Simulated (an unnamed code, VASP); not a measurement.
# Cross-check of LaS between VASP and the unnamed code

Aim: how closely do two programs agree when they are given the same cell, functional and k mesh?

Method: plane waves, with VASP 6.6.1 beside it; zone-centre phonons at PBEsol with D3(BJ) and zone-centre phonons at r2SCAN, in the unnamed code.

## (1) Set-up

The structure is cubic, space group Fm-3m (No. 225). Conventional cell: a = 5.739 Å, b = 5.739 Å, c = 5.739 Å, α = 90.00°, β = 90.00°, γ = 90.00°. Nearest to La lie 6 S at 2.87 Å. Nearest to S lie 6 La at 2.87 Å. Farther neighbours and most contacts between anions are not listed.

## (2) the unnamed code: zone-centre phonons, PBEsol with D3(BJ)

The unnamed code runs on its default PAW (the set named soft_2) files.

Second derivatives magnify differences that forces hide, and they need a tight electronic threshold.

input.yaml reads:

```yaml
crystal:
  lattice:
    - [0.0, 2.8692645474, 2.8692645474]
    - [2.8692645474, 0.0, 2.8692645474]
    - [2.8692645474, 2.8692645474, 0.0]
  atoms:
    - { symbol: La, position: [0.0, 0.0, 0.0] }
    - { symbol: S, position: [0.5, 0.5, 0.5] }
hamiltonian:
  xc: pbesol
  pseudopotentials: { kind: paw }
  dispersion: d3bj
kpoints:
  mp_grid: { grid: [10, 10, 10] }
scf:
  occupations: { method: methfessel_paxton, width: 0.15 }
phonons:
  method: dfpt
  qpoints: [[0, 0, 0]]
```

Started as:

```
$ dft run input.yaml --threads 4 --pin off --max-ram 9216MiB --backend cpu --events-out ev --progress --plain --runs-dir out
```

Numbers of over 12 decimals in the logs are rounded to 6 here.

The program printed:

```text
Engine: dft, aarch64-unknown-linux-gnu
Pseudopotentials: kind: paw
Pseudopotential: La, paw, valence charge 11, recommended cutoff 420 eV (normal), La.paw
Pseudopotential: S, paw, valence charge 6, recommended cutoff 420 eV (normal), S.paw
Functional definition: PBEsol
  exchange = pbesol_x
  correlation = pbesol_c
Crystal: 2 atoms, lattice volume = 47.243 Å³
Basis set: ecut = 420 eV, 941 PW (Γ), exchange–correlation on 60×60×60 points (8 copies of the dense FFT grid, shifted against one another)
Bands: 13, of which v1, the nominal top of the filled ones, is band 9 counted from 1 (8 counted from 0)
Symmetry: 48 space group operations
k-points: 102 of 1000 (irreducible under 8 space group operations, time reversal used)
Non-local potential: La, projectors of the file, l = 0: 3, l = 1: 2, l = 2: 2, l = 3: 3
Non-local potential: S, projectors of the file, l = 0: 2, l = 1: 2, l = 2: 2
PAW form: soft (Blöchl's): semilocal exchange-correlation on the pseudo side does not see the compensation charge
PAW frozen core: La, regenerated for the run's functional, and the local potential with it (the file was generated under x = pbe(κ = 0.804, μ = 0.219515), c = pbe(β = 0.066725))
PAW frozen core: S, regenerated for the run's functional, and the local potential with it (the file was generated under x = pbe(κ = 0.804, μ = 0.219515), c = pbe(β = 0.066725))
PAW one-centre angular grid: La, 590 points (default); XC on 64 Gauss nodes
PAW one-centre angular grid: S, 110 points (default); XC on 64 Gauss nodes
Initial density: superposition of atomic densities (neutral atoms: chi_scale 0, normalization atom), corrected by the library's trained network
Initial wavefunctions: pseudopotential atomic-orbital guess
Functional: x = pbesol(κ = 0.804, μ = 0.123457), c = pbesol(β = 0.046)
SCF iter   1: F=—  HF=-7051.555757 eV  |F-HF|=—  |Δ(HF+E_count)|=         —  Δρ=4.00e-3  dr2=1.21e-2  ethr=1.77e-3  ⟨swp⟩=4.5  Hψ=6670  notcnv=0
preconditioner: auto → none  [insulator: Δε(μ)=0.110 eV  Ē_g=11.773 eV  σ=0.150 eV  W_gap=0.51  n_scr=14 (ndim 8)  ℏωp=20.9 eV  f_vac=0.000  D(μ)=0.95/eV (n_scr^D=8)  ε∞_Penn≈4.2]
SCF iter   2: F=—  HF=-7051.551810 eV  |F-HF|=—  |Δ(HF+E_count)|=   3.95e-3  S|Δr|=    0.00e0  Δρ=1.58e-3  dr2=1.58e-3  ethr=7.14e-5  ⟨swp⟩=2.1  Hψ=2694  notcnv=0
SCF iter   3: F=—  HF=-7051.551408 eV  |F-HF|=—  |Δ(HF+E_count)|=   4.02e-4  S|Δr|=    0.00e0  Δρ=6.94e-4  dr2=1.28e-4  ethr=9.30e-6  ⟨swp⟩=2.0  Hψ=2143  notcnv=0
SCF iter   4: F=—  HF=-7051.551450 eV  |F-HF|=—  |Δ(HF+E_count)|=   4.17e-5  S|Δr|=    0.00e0  Δρ=2.51e-4  dr2=1.22e-5  ethr=7.54e-7  ⟨swp⟩=2.5  Hψ=1771  notcnv=0
SCF iter   5: F=—  HF=-7051.551459 eV  |F-HF|=—  |Δ(HF+E_count)|=   9.23e-6  S|Δr|=    0.00e0  Δρ=2.24e-5  dr2=8.45e-8  ethr=7.16e-8  ⟨swp⟩=1.1  Hψ=1399  notcnv=0
SCF iter   6: F=—  HF=-7051.551459 eV  |F-HF|=—  |Δ(HF+E_count)|=   5.77e-8  S|Δr|=    0.00e0  Δρ=1.81e-6  dr2=4.38e-10  ethr=4.97e-10  ⟨swp⟩=2.8  Hψ=2222  notcnv=0
SCF iter   7: F=-7051.551459 eV  HF=-7051.551459 eV  |F-HF|=1.82e-12  |Δ(HF+E_count)|=  3.10e-10  S|Δr|=    0.00e0  Δρ=1.08e-7  dr2=3.99e-12  ethr=1.00e-12  ⟨swp⟩=4.9  Hψ=6724  notcnv=0
SCF 1 converged in 7 iterations: F = -7051.551459 eV  dr2 = 3.99e-12
  greatest PAW one-centre occupation: 0.971 electrons in one spin orbital (limit 2), on the La atom at site 0 (counted from 0), in its partial waves of l = 0
DFPT response loops at Γ: preconditioner auto → Kerker (q_TF=auto, 2.301 Å⁻¹) (partly filled bands, converged f_vac=0.000); β = 1.00, the filter's whole step (`scf.mixing.beta` (0.50) is not read by the response loops under this deck's `scf.mixing.preconditioner`; to damp them name `kerker` or `kerker_dos`, under which they read `scf.mixing.beta`, and type it under 1.00, their step now; both keys bind the ground state too); Broyden in place of MSR1
SCF converged after 7 iterations
Stability not checked: this state was not tested for a lower state beside it, because cold or Methfessel-Paxton smearing, or corrected tetrahedra, fill the levels in a way that the test cannot read (fill_not_monotonic; see scf.lower_state_search)
Free energy (F): -7051.551459 eV
Harris-Foulkes:  -7051.551459 eV  (|F-HF|=1.82e-12)
Internal energy: -7051.553272 eV  (E = F + TS)
E sigma→0 (E₀):  -7051.551912 eV
Entropy (-TS):   0.001813 eV (0.906 meV/atom)
Fermi energy:    12.366241 eV
--- Per-component energies (eV) ---
  E_band       = -8.476888
  E_kinetic    = 303.380967
  E_local      = -363.382473  (includes V_loc(G=0)·N_el)
  E_nonlocal   = 126.504727
  E_hartree    = 116.890653
  E_xc         = -236.850468
  E_vxc        = -237.798295  (∫ρ·V_xc dr)
  E_paw        = -5913.812354  (= ΣΔE_a)
  E_vpaw       = -70.963157  (= ΣTr[D̂ρ^β])
  E_aug_tail   = 0.000002  (compensation charges beyond the density's cutoff)
  E_ewald      = -1083.597735
  E_disp       = -0.918048  (pairwise vdW)
  E_core_change = 0.231459  (= ΣΔE_core)
  E_smearing   = 0.001813  (= −TS)
  E_closure    = -0.000000  (closes the sum)
  Σ components = -7051.551459   (vs F -7051.551459, Δ=0.00e0)
--- Band table (eV; the first three rows and the last of 102) ---
  k-point 0: bands = [... 5 lower, 9.1402, 9.1402, 9.1402, 12.5184, 12.5184, 12.5184, 13.5697, 13.5697]
  k-point 1: bands = [... 5 lower, 8.7762, 8.9068, 8.9068, 12.4681, 12.6743, 12.6743, 13.8321, 13.8321]
  k-point 2: bands = [... 5 lower, 7.9987, 8.4126, 8.4126, 12.5071, 13.0866, 13.0866, 14.2133, 14.2133]
  k-point 101: bands = [... 5 lower, 7.6892, 8.7465, 8.7507, 12.1650, 13.4475, 14.3162, 14.3616, 14.3974]
--- Phonons (Γ-DFPT): 2 representative perturbations + reference, on 102 of 1000 k-points (Σ response iterations 6) ---
  k mesh reduced under 8 symmetry operations, with k and −k counted as one. Each operation leaves every solved perturbation unchanged. A smaller set is not used because it would not reduce the number of displacements times k-points to solve
  ASR residual: 9.269e-5 → 0.000e0 eV/Å²; symmetrization residual: 2.994e-6 eV/Å²
  pairwise dispersion correction: d3bj (s6 = 1.0, s8 = 2.9491, a1 = 0.4466, a2_bohr = 6.1742), with the weights of each atom's references fixed at the reference crystal's, and the forces and stress that the weights' published response gives there kept as a pressure on the atom's counted neighbours (hamiltonian.dispersion)
  ASR residual per site (eV/Å²): 2.38e-5 9.27e-5
  Γ frequencies (cm⁻¹): 0.00 0.00 0.00 284.67 284.67 284.67
  non-analytic LO–TO correction: not included (Born effective charges unavailable; polar crystals: no LO–TO splitting at Γ)
--- Phonons (arbitrary-q DFPT): 1 explicit q-point ---
  q = [0, 0, 0] (of the zone-centre solve; hermiticity 7.71e-7, symmetrization 2.81e-14): -0.00 0.00 0.00 284.67 284.67 284.67
  sum rule: each row above includes the acoustic sum rule's correction from the zone centre's row sums; it moved no ω² by more than (0.89 cm⁻¹)²
```

Wall time 4.6 s (4 threads of Arm Neoverse V2, shared host); peak memory 0.55 GiB; 16 s of CPU time.

In the SCF lines HF is the Harris–Foulkes energy and dr2 the Hartree energy of the density residual, in eV; the loop may stop once dr2 is under the threshold and the program's other checks hold. Hψ counts applications of the Hamiltonian.

## (3) VASP: zone-centre phonons, PBEsol with D3(BJ)

The same cell, functional, mesh and smearing now go to VASP, with its own data sets and cutoff.

Lines of VASP's logs that name or quote its potential files are left out.

INCAR reads:

```
SYSTEM = LaS
PREC = Accurate
ENCUT = 450
EDIFF = 1E-08
NELM = 100
ISMEAR = 1
SIGMA = 0.15
LREAL = .FALSE.
ALGO = Normal
GGA = PS
IVDW = 12
NBANDS = 14
LORBIT = 11
LWAVE = .FALSE.
LCHARG = .FALSE.
KPAR = 2
IBRION = 6
NFREE = 2
POTIM = 0.015
NSW = 1
ISIF = 2
```

POSCAR reads:

```
LaS
1.0
    0.0000000000      2.8692645474      2.8692645474
    2.8692645474      0.0000000000      2.8692645474
    2.8692645474      2.8692645474      0.0000000000
La S
1 1
Direct
    0.0000000000      0.0000000000      0.0000000000
    0.5000000000      0.5000000000      0.5000000000
```

KPOINTS reads:

```
Automatic mesh
0
Gamma
10 10 10
0 0 0
```

Potentials, in the order of the species: La and S (PBE family, release 64).

Started as:

```
$ mpirun -np 2 vasp_std
```

The program printed:

```text
[banner, memory and clock lines left out]
running    2 mpi-ranks, on    1 nodes
 distrk:  each k-point on    1 cores,    2 groups
 distr:  one band on    1 cores,    1 groups

 POSCAR found type information on POSCAR LaS
 POSCAR found :  2 types and       2 ions
|                                                                             |
|               ----> ADVICE to this user running VASP <----                  |
|                                                                             |
|     You enforced a specific xc type in the INCAR file but a different       |
|     [... a line on the potential file left out ...]
|     I HOPE YOU KNOW WHAT YOU ARE DOING!                                     |
|                                                                             |

 LDA part: xc-table for (Slater+PW92), standard interpolation
 POSCAR, INCAR and KPOINTS ok, starting setup
 FFT: planning ... GRIDC
 FFT: planning ... GRID_SOFT
 FFT: planning ... GRID
 WAVECAR not read
 entering main loop
       N       E                     dE             d eps       ncg     rms          rms(c)
DAV:   1     0.135166965053E+03    0.13517E+03   -0.56428E+03  1348   0.146E+03
DAV:   2     0.168119275629E+01   -0.13349E+03   -0.12600E+03  1724   0.231E+02
DAV:   3    -0.135041196089E+02   -0.15185E+02   -0.14682E+02  2038   0.107E+02
DAV:   4    -0.142966367810E+02   -0.79252E+00   -0.73470E+00  2282   0.205E+01
DAV:   5    -0.143446103932E+02   -0.47974E-01   -0.47873E-01  2068   0.435E+00    0.518E+00
DAV:   6    -0.141994020497E+02    0.14521E+00   -0.39023E-01  2000   0.316E+00    0.347E+00
DAV:   7    -0.141797350646E+02    0.19667E-01   -0.98142E-02  2290   0.225E+00    0.137E+00
DAV:   8    -0.141798880055E+02   -0.15294E-03   -0.22554E-02  2192   0.135E+00    0.210E-01
DAV:   9    -0.141800770420E+02   -0.18904E-03   -0.54743E-03  2478   0.660E-01    0.107E-01
DAV:  10    -0.141802993069E+02   -0.22226E-03   -0.10156E-03  1864   0.252E-01    0.429E-02
DAV:  11    -0.141803659048E+02   -0.66598E-04   -0.71646E-04  2562   0.220E-01    0.422E-02
DAV:  12    -0.141804041917E+02   -0.38287E-04   -0.11954E-04  1876   0.889E-02    0.214E-02
DAV:  13    -0.141804121133E+02   -0.79217E-05   -0.30095E-05  2488   0.400E-02    0.158E-02
DAV:  14    -0.141804166225E+02   -0.45092E-05   -0.35216E-05  1850   0.517E-02    0.707E-03
DAV:  15    -0.141804170113E+02   -0.38880E-06   -0.35497E-06  2500   0.166E-02    0.730E-03
DAV:  16    -0.141804169926E+02    0.18684E-07   -0.27114E-07  2072   0.350E-03    0.324E-03
DAV:  17    -0.141804169346E+02    0.58066E-07   -0.18463E-07  2318   0.255E-03    0.596E-04
DAV:  18    -0.141804169195E+02    0.15120E-07   -0.12291E-08  1678   0.766E-04    0.365E-04
DAV:  19    -0.141804169132E+02    0.62835E-08   -0.13767E-09  1228   0.465E-04
   1 F= -.15098151E+02 E0= -.15098787E+02  d E =0.190958E-02
[...]
2 F= -.15097273E+02 E0= -.15097908E+02  d E =0.190636E-02
[...]
3 F= -.15097273E+02 E0= -.15097908E+02  d E =0.190637E-02
[...]
4 F= -.15097278E+02 E0= -.15097913E+02  d E =0.190637E-02
 Finite differences progress:
  Degree of freedom:   2/  2
  Displacement:        1/  2
  Total:               3/  4
 bond charge predicted
       N       E                     dE             d eps       ncg     rms          rms(c)
DAV:   1    -0.141748490896E+02    0.46948E-02   -0.74688E-01  2856   0.400E+00    0.338E-01
DAV:   2    -0.141797539061E+02   -0.49048E-02   -0.51704E-02  4896   0.220E+00    0.120E-01
DAV:   3    -0.141796263230E+02    0.12758E-03   -0.10067E-03  4204   0.177E-01    0.759E-02
DAV:   4    -0.141795393381E+02    0.86985E-04   -0.63639E-04  4090   0.139E-01    0.372E-02
DAV:   5    -0.141795461142E+02   -0.67761E-05   -0.10213E-04  4148   0.813E-02    0.141E-02
DAV:   6    -0.141795437588E+02    0.23554E-05   -0.94397E-06  4416   0.209E-02    0.379E-03
DAV:   7    -0.141795438449E+02   -0.86098E-07   -0.25593E-06  4264   0.114E-02    0.640E-03
DAV:   8    -0.141795438449E+02   -0.87994E-10   -0.16848E-07  4494   0.331E-03    0.470E-03
DAV:   9    -0.141795438456E+02   -0.63960E-09   -0.10974E-08  3052   0.120E-03
   5 F= -.15097278E+02 E0= -.15097913E+02  d E =0.190636E-02
 Finite differences progress:
  Degree of freedom:   2/  2
  Displacement:        2/  2
  Total:               4/  4
```

OUTCAR, selected parts (step 3):

```text
ion  position               nearest neighbor table
   1  0.000  0.000  0.000-   2 2.87   2 2.87   2 2.87   2 2.87   2 2.87   2 2.87
   2  0.500  0.500  0.500-   1 2.87   1 2.87   1 2.87   1 2.87   1 2.87   1 2.87

  LATTYP: Found a face centered cubic cell.
 ALAT       =     5.7385290948

 Subroutine GETGRP returns: Found 48 space group operations
 (whereof 48 operations were pure point group operations)

The static configuration has the point symmetry O_h .

 Found     47 irreducible k-points:

   k-points           NKPTS =     47   k-points in BZ     NKDIM =     47   number of bands    NBANDS=     14

   dimension x,y,z NGX =    28 NGY =   28 NGZ =   28
   dimension x,y,z NGXF=    56 NGYF=   56 NGZF=   56

   ENCUT  =  450.0 eV  33.07 Ry    5.75 a.u.   7.02  7.02  7.02*2*pi/ulx,y,z

   NELECT =      17.0000    total number of electrons

 k-points in reciprocal lattice and weights: Automatic mesh
   0.00000000  0.00000000  0.00000000       0.001
   0.10000000  0.00000000  0.00000000       0.008
   0.20000000  0.00000000  0.00000000       0.008
   0.30000000  0.00000000  0.00000000       0.008
   0.40000000  0.00000000  0.00000000       0.008
   0.50000000  0.00000000  0.00000000       0.004
   0.10000000  0.10000000  0.00000000       0.006
   0.20000000  0.10000000  0.00000000       0.024
   0.30000000  0.10000000  0.00000000       0.024
[...]
-0.30000000  0.40000000  0.20000000       0.024
  -0.30000000  0.50000000  0.20000000       0.012

 Edisp (eV)   -0.91773

 average (electrostatic) potential at core
       1 -94.5726       2 -83.0367

 E-fermi :   9.3833

 k-point     1 :       0.0000    0.0000    0.0000
  band No.  band energies     occupation
    ...
      4      -6.9403      2.00000
      5      -4.5761      2.00000
      6       6.1435      2.00000
      7       6.1435      2.00000
      8       6.1436      2.00000
      9       9.5200     -0.02649
     10       9.5206     -0.02785
     11       9.5206     -0.02785
     12      10.5756     -0.00000
     13      10.5766     -0.00000
    ...

 k-point     2 :       0.1000    0.0000    0.0000
  band No.  band energies     occupation
    ...
      4      -6.9471      2.00000
      5      -4.3242      2.00000
      6       5.7780      2.00000
      7       5.9090      2.00000
      8       5.9104      2.00000
      9       9.4773      0.13686
     10       9.6787     -0.01763
     11       9.6789     -0.01755
     12      10.8582     -0.00000
     13      10.8587     -0.00000
    ...

 k-point     3 :       0.2000    0.0000    0.0000
  band No.  band energies     occupation
    ...
      4      -6.9645      2.00000
      5      -3.7934      2.00000
      6       5.0010      2.00000
      7       5.4133      2.00000
      8       5.4142      2.00000
      9       9.5257     -0.03808
     10      10.1024     -0.00000
     11      10.1024     -0.00000
     12      11.2974     -0.00000
     13      11.2975     -0.00000
    ...

 Edisp (eV)   -0.91773

  Total       0.00757     0.00032     0.00032    -0.00000     0.00000     0.00000
  in kB       0.25663     0.01081     0.01081    -0.00000     0.00000     0.00000
  external pressure =        0.09 kB  Pullay stress =        0.00 kB

  energy-cutoff  :      450.00
  volume of cell :       47.24
      direct lattice vectors                 reciprocal lattice vectors
     0.000000000  2.869264547  2.869264547    -0.174260683  0.174260683  0.174260683
     2.869264547  0.000000000  2.869264547     0.174260683 -0.174260683  0.174260683
     2.869264547  2.869264547  0.000000000     0.174260683  0.174260683 -0.174260683

 POSITION                                       TOTAL-FORCE (eV/Angst)
 -----------------------------------------------------------------------------------
      0.00000      0.00000      0.00000        -0.116338      0.000000      0.000000
      2.85426      2.86926      2.86926         0.116338      0.000000      0.000000
 -----------------------------------------------------------------------------------
    total drift:                                0.000176      0.000000      0.000000

  FREE ENERGIE OF THE ION-ELECTRON SYSTEM (eV)
  ---------------------------------------------------
  free  energy   TOTEN  =       -15.0972779604 eV

  energy  without entropy=      -15.0991843206  energy(sigma->0) =      -15.09791341

 Eigenvectors and eigenvalues of the dynamical matrix
 ----------------------------------------------------

   1 f  =    8.531593 THz    53.605583 2PiTHz  284.583326 cm-1    35.283820 meV
             X         Y         Z           dx          dy          dz
      0.000000  0.000000  0.000000     0.000000    0.433604    0.000000
      2.869265  2.869265  2.869265     0.000000   -0.901104    0.000000

   2 f  =    8.531593 THz    53.605583 2PiTHz  284.583326 cm-1    35.283820 meV
             X         Y         Z           dx          dy          dz
      0.000000  0.000000  0.000000    -0.433604    0.000000    0.000000
      2.869265  2.869265  2.869265     0.901104    0.000000    0.000000

   3 f  =    8.531593 THz    53.605583 2PiTHz  284.583326 cm-1    35.283820 meV
             X         Y         Z           dx          dy          dz
      0.000000  0.000000  0.000000     0.000000    0.000000   -0.433604
      2.869265  2.869265  2.869265     0.000000    0.000000    0.901104

   4 f/i=    0.004962 THz     0.031175 2PiTHz    0.165504 cm-1     0.020520 meV
             X         Y         Z           dx          dy          dz
      0.000000  0.000000  0.000000     0.000000   -0.901104    0.000000
      2.869265  2.869265  2.869265     0.000000   -0.433604    0.000000

   5 f/i=    0.004962 THz     0.031175 2PiTHz    0.165504 cm-1     0.020520 meV
             X         Y         Z           dx          dy          dz
      0.000000  0.000000  0.000000     0.901104    0.000000    0.000000
      2.869265  2.869265  2.869265     0.433604    0.000000    0.000000

   6 f/i=    0.004962 THz     0.031175 2PiTHz    0.165504 cm-1     0.020520 meV
             X         Y         Z           dx          dy          dz
      0.000000  0.000000  0.000000     0.000000    0.000000    0.901104
      2.869265  2.869265  2.869265     0.000000    0.000000    0.433604

 ELASTIC MODULI CONTR FROM IONIC RELAXATION (kBar)
 Direction    XX          YY          ZZ          XY          YZ          ZX
 --------------------------------------------------------------------------------
 XX           0.0000      0.0000      0.0000      0.0000      0.0000      0.0000
 YY           0.0000      0.0000      0.0000      0.0000      0.0000      0.0000
 ZZ           0.0000      0.0000      0.0000      0.0000      0.0000      0.0000
 XY           0.0000      0.0000      0.0000      0.0000      0.0000      0.0000
 YZ           0.0000      0.0000      0.0000      0.0000      0.0000      0.0000
 ZX           0.0000      0.0000      0.0000      0.0000      0.0000      0.0000
 --------------------------------------------------------------------------------

 total charge
# of ion       s       p       d       f       tot
--------------------------------------------------
    1        2.025   5.637   0.790   0.187   8.638
    2        1.320   2.435   0.000   0.000   3.755
--------------------------------------------------
tot          3.345   8.072   0.790   0.187  12.394

[... 3 further parts left out ...]
```

CONTCAR:

```
LaS
   1.00000000000000
     0.0000000000000000    2.8692645473999998    2.8692645473999998
     2.8692645473999998    0.0000000000000000    2.8692645473999998
     2.8692645473999998    2.8692645473999998    0.0000000000000000
  La              S
     1     1
Direct
     0.0000000000000000    0.0000000000000000    0.0000000000000000
     0.5026139102463718    0.4973860897536282    0.4973860897536282
```

This run has no spin polarisation. Its electron count is odd, so without a moment it is a metal by construction.

(Part 1 of 2 ends here.)

[Lines on the potential files, build, host, timing and source positions are cut from VASP's logs without a mark.]

[Logs are printed without paths, hosts, clocks, repeated set-up lines and the standing remarks that a program may print on its own settings, such as how far it seeks lower states.]

[Hosts, paths, dates, database ids (printed as entryN), source tags and the programs' standing remarks are cut or masked in the printed files.]
